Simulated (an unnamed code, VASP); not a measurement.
# Cross-check of ZrO2 (Cubic zirconia) between VASP and the unnamed code, part 3 of 3

One calculation is typed for both programs; each brings its own data sets. How far apart do they land? The cell is taken from a series of runs on this material, whose earlier steps may have relaxed, scaled, displaced or heated it; both programs get it as it stands.

VASP 6.6.1 and the unnamed code.

So far: Starting point; VASP: zone-centre phonons, LDA, pair 1; the unnamed code: zone-centre phonons, LDA, pair 1; Side by side.

## (5) VASP: zone-centre phonons, LDA, pair 2

Level of this step: LDA; plane waves and PAW (O, Zr_sv) (VASP).

Second derivatives magnify differences that forces hide, and they need a tight electronic threshold. The cell compared in this pair holds 32.61 Å³, against 32.39 Å³ for the pair before.

INCAR reads:

```
SYSTEM = ZrO2
PREC = Accurate
ENCUT = 600
EDIFF = 1E-08
NELM = 120
ISMEAR = 0
SIGMA = 0.01
LREAL = .FALSE.
ALGO = Normal
GGA = CA
NBANDS = 18
LASPH = .TRUE.
LORBIT = 11
LWAVE = .FALSE.
LCHARG = .FALSE.
ISIF = 2
IBRION = 8
LEPSILON = .TRUE.
GGA_COMPAT = .FALSE.
EFERMI = MIDGAP
KPAR = 2
```

POSCAR reads:

```
ZrO2
1.0
    0.0000000000      2.4976568152      2.6137663461
    2.4976568152      0.0000000000      2.6137663461
    2.4976568152      2.4976568152      0.0000000000
O Zr
2 1
Direct
    0.2500000000      0.2500000000      0.2500000000
    0.7500000000      0.7500000000      0.7500000000
    0.0000000000      0.0000000000      0.0000000000
```

KPOINTS reads:

```
Automatic mesh
0
Gamma
8 8 8
0 0 0
```

PAW data sets: O and Zr_sv (LDA family, release 64).

Command:

```bash
mpirun -np 2 vasp_std
```

Numbers of over 12 decimals in the logs are rounded to 6 here.

The log of the run:

```text
[... set-up lines as in an earlier step ...]
 entering main loop
       N       E                     dE             d eps       ncg     rms          rms(c)
DAV:   1     0.196365385787E+03    0.19637E+03   -0.15581E+04  2124   0.154E+03
DAV:   2    -0.278035764796E+02   -0.22417E+03   -0.21887E+03  2660   0.379E+02
DAV:   3    -0.371647432196E+02   -0.93612E+01   -0.93206E+01  2776   0.749E+01
DAV:   4    -0.374906528341E+02   -0.32591E+00   -0.32565E+00  2934   0.105E+01
[...]
DAV:  14    -0.312967629271E+02    0.71037E-07   -0.45291E-07  2686   0.495E-03    0.447E-03
DAV:  15    -0.312967629003E+02    0.26823E-07   -0.77339E-08  2362   0.267E-03    0.515E-04
DAV:  16    -0.312967628997E+02    0.61846E-09   -0.49707E-09  1120   0.580E-04
   1 F= -.31296763E+02 E0= -.31296763E+02  d E =0.000000E+00
 Linear response reoptimize wavefunctions to high precision
DAV:   1    -0.312967628995E+02    0.11596E-09   -0.35106E-09  2208   0.392E-04
DAV:   2    -0.312967628995E+02    0.70486E-10   -0.10696E-10  1080   0.699E-05
 Linear response G [H, r] |phi>, progress :
  Direction:   1
[...]
RMM:  33    -0.672076762944E+00    0.29553E-08   -0.72479E-10  4032   0.984E-06    0.107E-06
 first order change of Fermi-energy   0.77051E-04
 force on displaced ion       3 direction 1 :  -4.865   0.000   0.000
 Born effective charge ion    3 direction 1 :   5.641   0.000   0.000
 Linear response progress:
  Degree of freedom:   4/  4
       N       E                     dE             d eps       ncg     rms          rms(c)
RMM:   1    -0.707511398211E+00   -0.70751E+00    0.19065E+00  2690   0.121E+01
RMM:   2    -0.666353201605E+00    0.41158E-01   -0.96012E-02  3270   0.214E+00    0.203E-01
RMM:   3    -0.668090973620E+00   -0.17378E-02   -0.31001E-02  3721   0.632E-01    0.757E-02
RMM:   4    -0.669783952492E+00   -0.16930E-02   -0.94193E-03  4734   0.269E-01    0.459E-02
[...]
RMM:  11    -0.670039897029E+00   -0.18376E-06   -0.42604E-06  5122   0.172E-03    0.124E-04
RMM:  12    -0.670040230252E+00   -0.33322E-06   -0.24294E-06  5182   0.110E-03    0.119E-04
RMM:  13    -0.670039522681E+00    0.70757E-06   -0.19049E-06  4854   0.770E-04    0.122E-04
 first order change of Fermi-energy  -0.46979E-05
 force on displaced ion       3 direction 3 :   0.000   0.000  -4.627
 Born effective charge ion    3 direction 3 :   0.000   0.000   5.955
 Born effective charges drift removed
 Linear response finished
```

Hardware: 2 MPI ranks of AMD EPYC 9R14 (Zen 4), shared host.

From OUTCAR (step 5):

```text
  Total        0.0975389      0.0975389     -4.0277179      0.0000000     -0.0000000     -0.0000000
  in kB        4.7921033      4.7921033   -197.8824794      0.0000000     -0.0000000     -0.0000000
  external PRESSURE =     -62.7660910 kB  Pullay stress =       0.0000000 kB

 POSITION                                       TOTAL-FORCE (eV/Angst)
 -----------------------------------------------------------------------------------
      1.24883      1.24883      1.30688         0.000000      0.000000     -0.000000
      3.74649      3.74649      3.92065         0.000000     -0.000000     -0.000000
      0.00000      0.00000      0.00000        -0.000000     -0.000000      0.000000
 -----------------------------------------------------------------------------------
    total drift:                                0.000000     -0.000000      0.000000

 MACROSCOPIC STATIC DIELECTRIC TENSOR (including local field effects in DFT)
 ------------------------------------------------------
           5.766264     0.000000     0.000000
           0.000000     5.766264     0.000000
           0.000000     0.000000     6.098278
 ------------------------------------------------------

 MACROSCOPIC STATIC DIELECTRIC TENSOR IONIC CONTRIBUTION
 ------------------------------------------------------
          36.334099     0.000000    -0.000000
           0.000000    36.334099    -0.000000
          -0.000000    -0.000000    42.645307
 ------------------------------------------------------

[... 1 part as in an earlier step ...]

[... 1 further part left out ...]
```

## (6) the unnamed code: zone-centre phonons, LDA, pair 2

The same cell, functional (in two slightly different forms) and mesh now go to the unnamed code, which takes its cutoff from its data sets.

The cell is taken from a series of runs on this material, whose earlier steps may have relaxed, scaled, displaced or heated it; both programs get it as it stands.

input.yaml reads:

```yaml
crystal:
  lattice:
    - [0.0, 2.4976568152, 2.6137663461]
    - [2.4976568152, 0.0, 2.6137663461]
    - [2.4976568152, 2.4976568152, 0.0]
  atoms:
    - { symbol: O, position: [0.25, 0.25, 0.25] }
    - { symbol: O, position: [0.75, 0.75, 0.75] }
    - { symbol: Zr, position: [0.0, 0.0, 0.0] }
kpoints:
  mp_grid: { grid: [8, 8, 8] }
hamiltonian:
  xc: lda
  pseudopotentials: { kind: paw, paw: { folder: soft_1 }, xc_functional: pbe }
scf:
  occupations: { method: fixed }
output:
  eigenvalues: true
phonons:
  method: dfpt
  dielectric: true
  rigid_motions: translations
```

Command:

```bash
dft run input.yaml --threads 4 --pin off --max-ram 10240MiB --backend cpu --events-out ev --progress --plain --runs-dir out
```

The log of the run:

```text
[...]
Crystal: 3 atoms, lattice volume = 32.611 Å³
Basis set: ecut = 420 eV, 625 PW (Γ), exchange–correlation on 60×60×60 points (8 copies of the dense FFT grid, shifted against one another)
Bands: 16, of which v1, the nominal top of the filled ones, is band 12 counted from 1 (11 counted from 0)
Symmetry: 16 space group operations
k-points: 260 of 512 (irreducible under 1 space group operation, time reversal used)
[...]
optical modes at Γ + LO–TO along q̂ = [1.0000, 0.0000, 0.0000]:
      ω (cm⁻¹)  modes    IR ((D/Å)²/amu)
[...]
optical modes at Γ + LO–TO along q̂ = [0.0000, 1.0000, 0.0000]:
      ω (cm⁻¹)  modes    IR ((D/Å)²/amu)
[...]
optical modes at Γ + LO–TO along q̂ = [0.0000, 0.0000, 1.0000]:
      ω (cm⁻¹)  modes    IR ((D/Å)²/amu)
        229.81      2            61.9975
        505.33      1             0.0000
        579.40      2             0.0000
        648.81      1            34.5704
[key lines of the parts left out:]
SCF converged after 9 iterations
Free energy (F): -5193.498072 eV
Fermi energy:    12.104028 eV
```

Elapsed: 95 s, on 4 threads of Intel Xeon at 2.50GHz (Skylake/Cascade Lake), shared host; peak memory 0.79 GiB.

## (7) Comparison

Compared:

```csv
quantity,unnamed code,VASP,difference
ε∞ xx,5.75,5.77,-0.23 %
ε∞ yy,5.75,5.77,-0.23 %
ε∞ zz,6.08,6.10,-0.25 %
Born charge of O1 (mean of the diagonal) (e),-2.87,-2.87,0.00
Born charge of Zr3 (mean of the diagonal) (e),5.75,5.75,0.00
optical mode 1 (cm⁻¹),221.9,229.8,-3.42 %
optical mode 2 to 3 (cm⁻¹),229.8,236.1,-2.65 %
optical mode 4 (cm⁻¹),505.3,507.9,-0.51 %
optical mode 5 to 6 (cm⁻¹),579.4,581.9,-0.44 %
```

Modes are paired by rising frequency, not by their patterns, so a pair may set unlike modes beside each other; they are those without the splitting of longitudinal modes.

## (8) Summary of results

```
r.m.s. difference of the optical zone-centre modes, each program's sorted by frequency (zone-centre phonons, LDA, pair 1) : 5.1 cm⁻¹
difference in optical mode 1 (zone-centre phonons, LDA, pair 1)                                                           : -3.1 %
r.m.s. difference of the optical zone-centre modes, each program's sorted by frequency (zone-centre phonons, LDA, pair 2) : 5.2 cm⁻¹
difference in optical mode 1 (zone-centre phonons, LDA, pair 2)                                                           : -3.4 %
```

What this shows: The r.m.s. difference of the optical zone-centre modes, each program's sorted by frequency is 5.1 cm⁻¹ (zone-centre phonons, LDA, pair 1). Among the rows given in per cent, the largest difference of the zone-centre phonons, LDA, pair 1 pair is in optical mode 1, -3.1 %. Among the rows given in per cent, the largest difference of the zone-centre phonons, LDA, pair 2 pair is in optical mode 1, -3.4 %. Such differences can come from data sets, numerical settings and the points named under the comparisons, not from the functional's error against experiment.

[Lines on the potential files, build, host, timing and source positions are cut from VASP's logs without a mark.]

[Logs are printed without paths, hosts, clocks, repeated set-up lines and the standing remarks that a program may print on its own settings, such as how far it seeks lower states.]

[Hosts, paths, dates, database ids (printed as entryN), source tags and the programs' standing remarks are cut or masked in the printed files.]

[VASP runs that did not converge can be left out without a line of their own.]
